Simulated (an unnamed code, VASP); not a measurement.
# Ti in two plane-wave programs, part 2 of 2

Aim: how closely do two programs agree when they are given the same cell, functional and k mesh? The two relaxations start from unlike cells of this crystal (the structure described is the unnamed code's start), so only their ends are compared.

VASP 6.6.1 and the unnamed code.

So far: The structure; VASP: relaxation of cell and atoms, PBEsol with D3(BJ); the unnamed code: relaxation of cell and atoms, PBEsol with D3(BJ); Side by side.

## Step 5: VASP: relaxation of cell and atoms, LDA, spin-orbit coupling

Level of this step: LDA, spin-orbit coupling; plane waves and PAW (Ti_sv) (VASP).

The relaxed volume is the usual yardstick between codes: in a stiff, nearly cubic crystal its relative difference is about their pressure difference at one cell divided by the bulk modulus.

The input, INCAR:

```
SYSTEM = Ti
PREC = Accurate
ENCUT = 500
EDIFF = 1E-07
NELM = 200
ISMEAR = 0
SIGMA = 0.1
LREAL = .FALSE.
ALGO = Normal
GGA = PW92
LNONCOLLINEAR = .TRUE.
MAGMOM = 0 0 0 0 0 0
NBANDS = 36
GGA_COMPAT = .FALSE.
LASPH = .TRUE.
LSORBIT = .TRUE.
LMAXMIX = 4
LORBIT = 11
LWAVE = .FALSE.
LCHARG = .FALSE.
ISIF = 3
IBRION = 2
NSW = 80
EDIFFG = -0.005
NELMIN = 4
KPAR = 2
```

The input, POSCAR:

```
Ti
1.0
    2.8609882344      0.0000000000      0.0000000000
   -1.4304941172      2.4776885444      0.0000000000
    0.0000000000      0.0000000000      4.5354811017
Ti
2
Direct
    0.3333331376      0.6666666667      0.2500000000
    0.6666664710      0.3333333333      0.7500000000
```

The input, KPOINTS:

```
Automatic mesh
0
Gamma
12 12 8
0 0 0
```

The projector-augmented-wave data sets are Ti_sv (LDA family, release 64).

Command:

```console
> mpirun -np 2 vasp_ncl
```

Numbers of over 12 decimals in the logs are rounded to 6 here.

Output:

```text
[banner, memory and clock lines left out]
running    2 mpi-ranks, on    1 nodes
[...]
[... a notice as in an earlier step ...]

 LDA part: xc-table for (Slater(with rela. corr.)+PW92), standard interpolation
 POSCAR, INCAR and KPOINTS ok, starting setup
[...]
entering main loop
       N       E                     dE             d eps       ncg     rms          rms(c)
DAV:   1     0.316219302049E+03    0.31622E+03   -0.11533E+04  6904   0.165E+03
DAV:   2     0.218997689375E+02   -0.29432E+03   -0.28511E+03  6916   0.509E+02
DAV:   3    -0.154983188041E+02   -0.37398E+02   -0.35262E+02 10536   0.154E+02
DAV:   4    -0.188070648791E+02   -0.33087E+01   -0.32617E+01  9492   0.463E+01
[...]
DAV:  13    -0.170922130232E+02    0.86886E-06   -0.41941E-06  8856   0.202E-02    0.315E-03
DAV:  14    -0.170922128826E+02    0.14059E-06   -0.85638E-07  7956   0.649E-03    0.568E-04
DAV:  15    -0.170922129619E+02   -0.79310E-07   -0.84059E-08  4660   0.292E-03
[...]
DAV:   8    -0.170922169525E+02   -0.33769E-07   -0.34269E-07  6136   0.531E-03
   2 F= -.17092217E+02 E0= -.17086976E+02  d E =-.399062E-05  mag=    -0.0000     0.0000    -0.0000
 trial-energy change:   -0.000004  1 .order   -0.000003   -0.000013    0.000008
 step:   0.7063(harm=  0.6282)  dis= 0.00000  next Energy=   -17.092218 (dE=-0.510E-05)
[...]
N       E                     dE             d eps       ncg     rms          rms(c)
DAV:   1    -0.170922420405E+02   -0.25122E-04   -0.61422E-04  8996   0.321E-01    0.413E-02
DAV:   2    -0.170922187425E+02    0.23298E-04   -0.10873E-04  8568   0.115E-01    0.135E-02
DAV:   3    -0.170922170771E+02    0.16654E-05   -0.18983E-05  9076   0.296E-02    0.431E-03
DAV:   4    -0.170922175730E+02   -0.49596E-06   -0.36283E-06  8564   0.145E-02    0.135E-03
DAV:   5    -0.170922179571E+02   -0.38411E-06   -0.10765E-06  8592   0.709E-03    0.245E-03
DAV:   6    -0.170922181112E+02   -0.15401E-06   -0.40114E-07  6768   0.440E-03    0.779E-04
DAV:   7    -0.170922181107E+02    0.43838E-09   -0.29499E-08  3704   0.139E-03
   3 F= -.17092218E+02 E0= -.17086976E+02  d E =-.514880E-05  mag=     0.0000     0.0000    -0.0000
[...]
reached required accuracy - stopping structural energy minimisation
```

Hardware: 2 MPI ranks of AMD EPYC 9R45 (Zen 5), shared host.

Parts of OUTCAR (step 5):

```text
  Total       -0.0001177     -0.0001177      0.0058213      0.0000000      0.0000000      0.0000000
  in kB       -0.0058676     -0.0058676      0.2902868      0.0000000      0.0000000      0.0000000
  external PRESSURE =       0.0928505 kB  Pullay stress =       0.0000000 kB

 POSITION                                       TOTAL-FORCE (eV/Angst)
 -----------------------------------------------------------------------------------
     -0.00000      1.65135      1.13374         0.000000     -0.000000      0.000000
      1.43011      0.82567      3.40123        -0.000000      0.000000      0.000000
 -----------------------------------------------------------------------------------
    total drift:                                0.002104     -0.000000     -0.000000

  FREE ENERGIE OF THE ION-ELECTRON SYSTEM (eV)
  ---------------------------------------------------
  free  energy   TOTEN  =       -17.0922181107 eV

  energy  without entropy=      -17.0817337897  energy(sigma->0) =      -17.08697595

 magnetization (x)
# of ion       s       p       d       tot
------------------------------------------
    1        0.000   0.000   0.000   0.000
    2        0.000   0.000   0.000   0.000
--------------------------------------------------
tot          0.000   0.000   0.000   0.000

 magnetization (y)
# of ion       s       p       d       tot
------------------------------------------
    1        0.000   0.000   0.000   0.000
    2        0.000   0.000   0.000   0.000
--------------------------------------------------
tot          0.000   0.000   0.000   0.000

 magnetization (z)
# of ion       s       p       d       tot
------------------------------------------
    1        0.000   0.000   0.000   0.000
    2        0.000   0.000   0.000   0.000
--------------------------------------------------
tot          0.000   0.000   0.000   0.000

[... 1 part as in an earlier step ...]

[... 3 further parts left out ...]
[key lines of the parts left out:]
E-fermi :   8.9511
```

## Step 6: unnamed code: relaxation of cell and atoms, LDA, spin-orbit coupling

Its own start cell and the same functional (in two slightly different forms), mesh and smearing now go to the unnamed code.

The two relaxations start from unlike cells of this crystal, so only their ends are compared.

The input, input.yaml:

```yaml
crystal:
  lattice:
    - [2.95, 0.0, 0.0]
    - [-1.475, 2.5547749412, 0.0]
    - [0.0, 0.0, 4.68]
  atoms:
    - { symbol: Ti, position: [0.3333333333, 0.6666666667, 0.25] }
    - { symbol: Ti, position: [0.6666666667, 0.3333333333, 0.75] }
kpoints:
  mp_grid: { grid: [12, 12, 8] }
hamiltonian:
  xc: lda
  pseudopotentials: { kind: paw_fr }
scf:
  occupations: { method: gaussian, width: 0.1 }
output:
  forces: true
  stress: true
  eigenvalues: true
basis:
  ecutwfc: 420.0
magnetization:
  noncollinear: true
  spin_orbit: true
relax:
  adjacent_minimum: "off"
  f_tol: 0.01
  max_steps: 50
  cell: { stress_tol: 0.05 }
```

Command:

```console
> dft run input.yaml --threads 4 --pin off --max-ram 16384MiB --backend cpu --events-out ev --progress --plain --runs-dir out
```

Output:

```text
[...]
non-collinear run that drives no moment, with spin-orbit: no starting moment large enough to seed its density (crystal.atoms[].spin), no starting occupations that ask for one, no magnetisation constraint and no magnetic field, so the semilocal B_xc is pinned to zero
Crystal: 2 atoms, lattice volume = 35.271 Å³
Basis set: ecut = 420 eV, 687 PW (Γ)
[...]
--- Relaxed structure (5 steps of the walk, 5 accepted, 1 SCFs on fresh bases) ---
[...]
cell:  # Å, volume = 32.2258 Å³
    - [2.862659, 0.0, 0]
    - [-1.431329, 2.479135, -2.8055320420608247e-18]
    - [0, -5.139352882007563e-18, 4.540815]
  atoms:
    - { symbol: Ti, position: [0.333333, 0.666667, 0.250000] }
    - { symbol: Ti, position: [0.666667, 0.333333, 0.75] }
[key lines of the parts left out:]
SCF converged after 5 iterations
Magnetization: |M| = 0.0000 μB,  M = (+0.0000, +0.0000, +0.0000) μB
Free energy (F): -4900.736861 eV
Fermi energy:    14.287767 eV
P = ⅓ Tr σ = -0.0240 GPa (-0.240 kbar)
```

The job ended after 26 s (4 threads of Arm Neoverse V1, shared host; peak memory 0.57 GiB).

## Step 7: Differences

What differs besides the data sets and the points named for the pairs above, as far as they apply: spin-orbit coupling enters by fully relativistic files in the unnamed code and inside the spheres in VASP; VASP's log shows a relativistic correction to its local exchange, the unnamed code's none. Total energies have different zeros and are not compared.

Both answers:

```csv
quantity,unnamed code,VASP,difference
volume (Å³),32.23,32.13,+0.30 %
"edge a after relaxation, in the typed setting (Å)",2.863,2.860,+0.09 %
"edge c after relaxation, in the typed setting (Å)",4.541,4.535,+0.13 %
```

## Step 8: Outcome

| Quantity | Value |
| --- | --- |
| difference in volume (relaxation of cell and atoms, PBEsol with D3(BJ)) | 0.35 % |
| difference in volume (relaxation of cell and atoms, LDA, spin-orbit coupling) | 0.30 % |

**Reading.** The difference in volume is 0.35 % (relaxation of cell and atoms, PBEsol with D3(BJ)), within the 1.2 % picked in this series as the mark of a large difference, as far as the stopping tolerances let one tell. Such differences can come from data sets, numerical settings and the points named under the comparisons, not from the functional's error against experiment.

[Lines on the potential files, build, host, timing and source positions are cut from VASP's logs without a mark.]

[Logs are printed without paths, hosts, clocks, repeated set-up lines and the standing remarks that a program may print on its own settings, such as how far it seeks lower states.]

[Hosts, paths, dates, database ids (printed as entryN), source tags and the programs' standing remarks are cut or masked in the printed files.]

[VASP runs that did not converge can be left out without a line of their own.]
